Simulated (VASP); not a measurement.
# Lu3Al (Pm-3m) in VASP: single point with r2SCAN

Aim: the single point of Lu3Al with r2SCAN.

All numbers are computed with VASP 6.6.1; they aren't measurements. Logs are shortened: lines on timing, memory, paths and dates and some standing lists are left out, and cuts for length are marked.

**1. The cell of the first run**

Symmetry: Pm-3m, No. 221, cubic system. The conventional cell has a = 4.627 Å, b = 4.627 Å, c = 4.627 Å, α = 90.00°, β = 90.00°, γ = 90.00°. Lu (site symmetry 4/mmm) has 8 Lu at 3.27 Å and 4 Al at 3.27 Å within 4.3 Å. Within 4.3 Å of Al (site symmetry m-3m) lie 12 Lu at 3.27 Å.

**2. Single point, r2SCAN**

File POSCAR:

```
Lu3Al
1.0
    4.6265499100      0.0000000000      0.0000000000
    0.0000000000      4.6265499100      0.0000000000
    0.0000000000      0.0000000000      4.6265499100
Lu Al
3 1
Direct
    0.0000000000      0.4999999989      0.4999999989
    0.4999999989      0.0000000000      0.4999999989
    0.4999999989      0.4999999989      0.0000000000
    0.0000000000      0.0000000000      0.0000000000
```

File INCAR.step1:

```
SYSTEM = Lu3Al
PREC = Accurate ; ENCUT = 520
ISMEAR = 1 ; SIGMA = 0.1
LREAL = .FALSE. ; LASPH = .TRUE.
NELM = 60 ; NBANDS = 47
GGA = PE ; ALGO = Normal
EDIFF = 1E-4 ; LWAVE = .TRUE.
LCHARG = .FALSE.
```

File INCAR.step2:

```
SYSTEM = Lu3Al
PREC = Accurate ; ENCUT = 520
EDIFF = 1E-6 ; ISMEAR = 1
SIGMA = 0.1 ; LREAL = .FALSE.
LASPH = .TRUE. ; NELM = 60
ALGO = Normal ; ISIF = 2
LWAVE = .FALSE. ; LCHARG = .FALSE.
METAGGA = R2SCAN ; LMIXTAU = .TRUE.
NBANDS = 47 ; ISTART = 1
```

File KPOINTS:

```
regular mesh
0
G
  5 5 5
  0 0 0
```

Potentials or basis: VASP PAW PBE potentials, release 64 (Lu, Al).

Run with:

```console
cat potpaw_PBE.64/Lu/POTCAR potpaw_PBE.64/Al/POTCAR > POTCAR
cp INCAR.step1 INCAR
mpirun -np 1 vasp_std > vasp.out
cp INCAR.step2 INCAR
mpirun -np 1 vasp_std > vasp.out
```

OUTCAR:

```text
SYSTEM = Lu3Al
   PREC = Accurate
   ENCUT = 520
   EDIFF = 1E-6
   ISMEAR = 1
   LREAL = .FALSE.
   LASPH = .TRUE.
   NELM = 60
   ISIF = 2
   METAGGA = R2SCAN
   ISTART = 1

 ion  position               nearest neighbor table
   1  0.000  0.500  0.500-   2 3.27   3 3.27   4 3.27   4 3.27   2 3.27   4 3.27   3 3.27   2 3.27
                             3 3.27   3 3.27   4 3.27   2 3.27
   2  0.500  0.000  0.500-   1 3.27   3 3.27   4 3.27   4 3.27   1 3.27   4 3.27   3 3.27   1 3.27
                             3 3.27   3 3.27   1 3.27   4 3.27
   3  0.500  0.500  0.000-   1 3.27   2 3.27   4 3.27   4 3.27   1 3.27   4 3.27   2 3.27   1 3.27
                             2 3.27   2 3.27   4 3.27   1 3.27
   4  0.000  0.000  0.000-   1 3.27   2 3.27   3 3.27   1 3.27   2 3.27   1 3.27   3 3.27   2 3.27
                             3 3.27   1 3.27   2 3.27   3 3.27

  LATTYP: Found a simple cubic cell.
 ALAT       =     4.6265499100

  Lattice vectors:

 A1 = (   4.6265499100,   0.0000000000,   0.0000000000)
 A2 = (   0.0000000000,   4.6265499100,   0.0000000000)
 A3 = (   0.0000000000,   0.0000000000,   4.6265499100)

Analysis of symmetry for initial positions (statically):
=====================================================================
 Subroutine PRICEL returns:
 Original cell was already a primitive cell.

 Routine SETGRP: Setting up the symmetry group for a
 simple cubic supercell.

 Subroutine GETGRP returns: Found 48 space group operations
 (whereof 48 operations were pure point group operations)
 out of a pool of 48 trial point group operations.

The static configuration has the point symmetry O_h .

Analysis of symmetry for dynamics (positions and initial velocities):
=====================================================================
 Subroutine PRICEL returns:
 Original cell was already a primitive cell.

 Routine SETGRP: Setting up the symmetry group for a
 simple cubic supercell.

 Subroutine GETGRP returns: Found 48 space group operations
 (whereof 48 operations were pure point group operations)
 out of a pool of 48 trial point group operations.

The dynamic configuration has the point symmetry O_h .

 Subroutine INISYM returns: Found 48 space group operations
 (whereof 48 operations are pure point group operations),
 and found     1 'primitive' translations

----------------------------------------------------------------------------------------

                                     Primitive cell

  volume of cell :      99.0311

  direct lattice vectors                    reciprocal lattice vectors
     4.626549910  0.000000000  0.000000000     0.216143783  0.000000000  0.000000000
     0.000000000  4.626549910  0.000000000     0.000000000  0.216143783  0.000000000
     0.000000000  0.000000000  4.626549910     0.000000000  0.000000000  0.216143783

  length of vectors
     4.626549910  4.626549910  4.626549910     0.216143783  0.216143783  0.216143783

  position of ions in fractional coordinates (direct lattice)
     0.000000000  0.499999999  0.499999999
     0.499999999  0.000000000  0.499999999
     0.499999999  0.499999999  0.000000000
     0.000000000  0.000000000  0.000000000

  ion indices of the primitive-cell ions
   primitive index   ion index
                 1           1
                 2           2
                 3           3
                 4           4

----------------------------------------------------------------------------------------

 KPOINTS: regular mesh

Automatic generation of k-mesh.
 Grid dimensions read from file:
 generate k-points for:    5    5    5

 Generating k-lattice:

  Cartesian coordinates                     Fractional coordinates (reciprocal lattice)
     0.043228757  0.000000000  0.000000000     0.200000000  0.000000000  0.000000000
     0.000000000  0.043228757  0.000000000     0.000000000  0.200000000  0.000000000
     0.000000000  0.000000000  0.043228757     0.000000000  0.000000000  0.200000000

  Length of vectors
     0.043228757  0.043228757  0.043228757

  Shift w.r.t. Gamma in fractional coordinates (k-lattice)
     0.000000000  0.000000000  0.000000000

 Subroutine IBZKPT returns following result:
 ===========================================

 Found     10 irreducible k-points:

 Following reciprocal coordinates:
            Coordinates               Weight
  0.000000  0.000000  0.000000      1.000000
  0.200000  0.000000  0.000000      6.000000
  0.400000  0.000000  0.000000      6.000000
  0.200000  0.200000  0.000000     12.000000
  0.400000  0.200000  0.000000     24.000000
  0.400000  0.400000  0.000000     12.000000
  0.200000  0.200000  0.200000      8.000000
  0.400000  0.200000  0.200000     24.000000
  0.400000  0.400000  0.200000     24.000000
  0.400000  0.400000  0.400000      8.000000
   k-points           NKPTS =     10   k-points in BZ     NKDIM =     10   number of bands    NBANDS=     47
   number of dos      NEDOS =    301   number of ions     NIONS =      4
   total plane-waves  NPLWV =  46656
   dimension x,y,z NGX =    36 NGY =   36 NGZ =   36
   dimension x,y,z NGXF=    72 NGYF=   72 NGZF=   72
   ions per type =               3   1
   NGX,Y,Z   is equivalent  to a cutoff of  12.94, 12.94, 12.94 a.u.
   NGXF,Y,Z  is equivalent  to a cutoff of  25.87, 25.87, 25.87 a.u.
 SYSTEM =  Lu3Al
   PREC   = accura    normal or accurate (medium, high low for compatibility)
   ISTART =      1    job   : 0-new  1-cont  2-samecut
   ICHARG =      0    charge: 1-file 2-atom 10-const
   ISPIN  =      1    spin polarized calculation?
   LNONCOLLINEAR =      F non collinear calculations
   LSORBIT =      F    spin-orbit coupling
   LASPH  =      T    aspherical Exc in radial PAW
   ENCUT  =  520.0 eV  38.22 Ry    6.18 a.u.   8.60  8.60  8.60*2*pi/ulx,y,z
   NELM   =     60;   NELMIN=  2; NELMDL=  0     # of ELM steps
   EDIFF  = 0.1E-05   stopping-criterion for ELM
   LREAL  =      F    real-space projection
   EDIFFG = 0.1E-04   stopping-criterion for IOM
   NSW    =      0    number of steps for IOM
   IBRION =     -1    ionic relax: 0-MD 1-quasi-New 2-CG
   NFREE  =      0    steps in history (QN), initial steepest desc. (CG)
   ISIF   =      2    stress and relaxation
   ISYM   =      2    0-nonsym 1-usesym 2-fastsym
   POTIM  = 0.5000    time-step for ionic-motion
   TEBEG  =    0.0;   TEEND  =   0.0 temperature during run
   PSTRESS=    0.0 pullay stress
   NELECT =      78.0000    total number of electrons
   NUPDOWN=      -1.0000    fix difference up-down
   EMIN   =  10.00;   EMAX   =-10.00  energy-range for DOS
   EFERMI =   0.00;   METHOD = LEGACY
   ISMEAR =     1;   SIGMA  =   0.10  broadening in eV -4-tet -1-fermi 0-gaus
   EFERMI_NEDOS =   21; number of points for ismear=-14 and -15
   IALGO  =     38    algorithm
   IMIX   =      4    mixing-type and parameters
     AMIX     =   0.40;   BMIX     =  1.00
     AMIX_MAG =   1.60;   BMIX_MAG =  1.00
  volume/ion in A,a.u.               =      24.76       167.07
  Fermi-wavevector in a.u.,A,eV,Ry     =   1.511875  2.857029 31.099720  2.285765
  Thomas-Fermi vector in A             =   2.621874
   LORBIT       =      0    0 simple, 1 ext, 2 COOP (PROOUT), +10 PAW based schemes
   METAGGA = R2SCAN    functional components
   LHFCALC =     F    Hartree Fock is set to
   AEXX    =    0.0000 exact exchange contribution
   IVDW    =     0    specifies the selected vdW correction
   LEPSILON=     F    determine dielectric tensor
   LRPA    =     F    only Hartree local field effects (RPA)
 non-spin polarized calculation
 Methfessel and Paxton  Order N= 1 SIGMA  =   0.10
  energy-cutoff  :      520.00
  volume of cell :       99.03
 maximum number of plane-waves:      2674
 NGX is ok and might be reduce to    36
   NGX = 17   NGY = 17   NGZ = 17

 number of electron      78.0000034 magnetization

 Free energy of the ion-electron system (eV)
  ---------------------------------------------------
  ext. energy  EPLUGINS =         0.00000000
  ---------------------------------------------------
  free energy    TOTEN  =      -121.70397699 eV

  energy without entropy =     -121.69611070  energy(sigma->0) =     -121.70135489

 E-fermi :   3.3471     XC(G=0): -11.7266

 val. band max:        3.3351917805   @ k =   0.4000   0.4000   0.2000
 cond. band min:       3.3717475991   @ k =   0.4000   0.0000   0.0000
 fundamental gap:      0.0365558186
 Fermi energy:         3.3471138369

 k-point     1 :       0.0000    0.0000    0.0000
  band No.  band energies     occupation
      1     -54.6428      2.00000
      2     -54.5782      2.00000
      3     -54.5782      2.00000
      4     -24.9347      2.00000
      5     -24.9347      2.00000
      6     -24.9347      2.00000
[... 39 lines left out ...]
     46       7.0978      0.00000
     47       8.4855      0.00000

 k-point     2 :       0.2000    0.0000    0.0000
  band No.  band energies     occupation
      1     -54.6374      2.00000
      2     -54.5836      2.00000
      3     -54.5781      2.00000
      4     -24.9053      2.00000
      5     -24.9053      2.00000
      6     -24.8886      2.00000
[... 39 lines left out ...]
     46       7.4190      0.00000
     47       7.8200      0.00000

 k-point     3 :       0.4000    0.0000    0.0000
  band No.  band energies     occupation
      1     -54.6247      2.00000
      2     -54.5961      2.00000
      3     -54.5781      2.00000
      4     -24.8447      2.00000
      5     -24.8447      2.00000
      6     -24.7616      2.00000
[... 39 lines left out ...]
     46       7.1913      0.00000
     47       7.1914      0.00000

 k-point     4 :       0.2000    0.2000    0.0000
  band No.  band energies     occupation
      1     -54.6323      2.00000
      2     -54.5856      2.00000
      3     -54.5810      2.00000
      4     -24.9268      2.00000
      5     -24.8748      2.00000
      6     -24.8083      2.00000
[... 39 lines left out ...]
     46       7.4835      0.00000
     47       7.5795      0.00000

 k-point     5 :       0.4000    0.2000    0.0000
  band No.  band energies     occupation
      1     -54.6205      2.00000
      2     -54.5962      2.00000
      3     -54.5821      2.00000
      4     -24.8881      2.00000
      5     -24.8101      2.00000
      6     -24.7492      2.00000
[... 39 lines left out ...]
     46       7.3080      0.00000
     47       7.7543      0.00000

 k-point     6 :       0.4000    0.4000    0.0000
  band No.  band energies     occupation
      1     -54.6100      2.00000
      2     -54.5975      2.00000
      3     -54.5911      2.00000
      4     -24.9136      2.00000
      5     -24.8381      2.00000
      6     -24.7267      2.00000
[... 39 lines left out ...]
     46       6.7895      0.00000
     47       7.3706      0.00000

 k-point     7 :       0.2000    0.2000    0.2000
  band No.  band energies     occupation
      1     -54.6278      2.00000
      2     -54.5855      2.00000
      3     -54.5855      2.00000
      4     -24.9686      2.00000
      5     -24.7929      2.00000
      6     -24.7929      2.00000
[... 39 lines left out ...]
     46       7.2677      0.00000
     47       7.9546      0.00000

 k-point     8 :       0.4000    0.2000    0.2000
  band No.  band energies     occupation
      1     -54.6170      2.00000
      2     -54.5962      2.00000
      3     -54.5854      2.00000
      4     -24.9643      2.00000
      5     -24.7693      2.00000
      6     -24.7577      2.00000
[... 39 lines left out ...]
     46       7.1785      0.00000
     47       7.4473      0.00000

 k-point     9 :       0.4000    0.4000    0.2000
  band No.  band energies     occupation
      1     -54.6082      2.00000
      2     -54.5974      2.00000
      3     -54.5928      2.00000
      4     -25.0159      2.00000
      5     -24.8422      2.00000
      6     -24.7586      2.00000
[... 39 lines left out ...]
     46       6.7153      0.00000
     47       7.0080      0.00000

 k-point    10 :       0.4000    0.4000    0.4000
  band No.  band energies     occupation
      1     -54.6035      2.00000
      2     -54.5974      2.00000
      3     -54.5974      2.00000
      4     -25.1129      2.00000
      5     -24.8445      2.00000
      6     -24.8394      2.00000
[... 39 lines left out ...]
     46       6.8107      0.00000
     47       6.8107      0.00000

------------------------ aborting loop because EDIFF is reached ----------------------------------------

  FORCE on cell =-STRESS in cart. coord.  units (eV):
  Direction    XX          YY          ZZ          XY          YZ          ZX
  --------------------------------------------------------------------------------------
  -------------------------------------------------------------------------------------
  Total        0.1949595      0.1949595      0.1949595      0.0000000      0.0000000     -0.0000000
  in kB        3.1541568      3.1541568      3.1541568      0.0000000      0.0000000     -0.0000000
  external PRESSURE =       3.1541568 kB  Pullay stress =       0.0000000 kB

 VOLUME and BASIS-vectors are now :
 -----------------------------------------------------------------------------
  energy-cutoff  :      520.00
  volume of cell :       99.03
      direct lattice vectors                 reciprocal lattice vectors
     4.626549910  0.000000000  0.000000000     0.216143783  0.000000000  0.000000000
     0.000000000  4.626549910  0.000000000     0.000000000  0.216143783  0.000000000
     0.000000000  0.000000000  4.626549910     0.000000000  0.000000000  0.216143783

 POSITION                                       TOTAL-FORCE (eV/Angst)
 -----------------------------------------------------------------------------------
      0.00000      2.31327      2.31327         0.000000      0.000000      0.000000
      2.31327      0.00000      2.31327         0.000000      0.000000      0.000000
      2.31327      2.31327      0.00000         0.000000      0.000000      0.000000
      0.00000      0.00000      0.00000         0.000000      0.000000      0.000000
 -----------------------------------------------------------------------------------
    total drift:                                0.000026      0.000026      0.000026

  FREE ENERGIE OF THE ION-ELECTRON SYSTEM (eV)
  ---------------------------------------------------
  free  energy   TOTEN  =      -121.7039769922 eV

  energy  without entropy=     -121.6961106971  energy(sigma->0) =     -121.70135489
```

Wall time 2.6 min (1 thread of Intel Xeon Platinum 8488C (Sapphire Rapids), shared host); peak memory 0.23 GiB.

What came out:

```
Free energy            : -121.7040 eV
Pressure               : 0.3 GPa
Band gap on the k mesh : zero (bands 39 and 40 overlap by 0.96 eV)
```

Levels at points of the mesh, in eV from the Fermi level:
| k point | band 36 | band 37 | band 38 | band 39 | band 40 | band 41 | band 42 | band 43 |
| --- | --- | --- | --- | --- | --- | --- | --- | --- |
| (0.00, 0.00, 0.00) | -1.41 | -1.41 | -0.50 | -0.50 | -0.50 | 0.52 | 0.52 | 0.52 |

Caveat: the PAW data sets were made with another functional, which shifts forces and pressure a little; spin-orbit coupling is left out, which moves the levels of the heavy elements.

The gap in the log of VASP goes by the Fermi energy; the results here count the filled bands.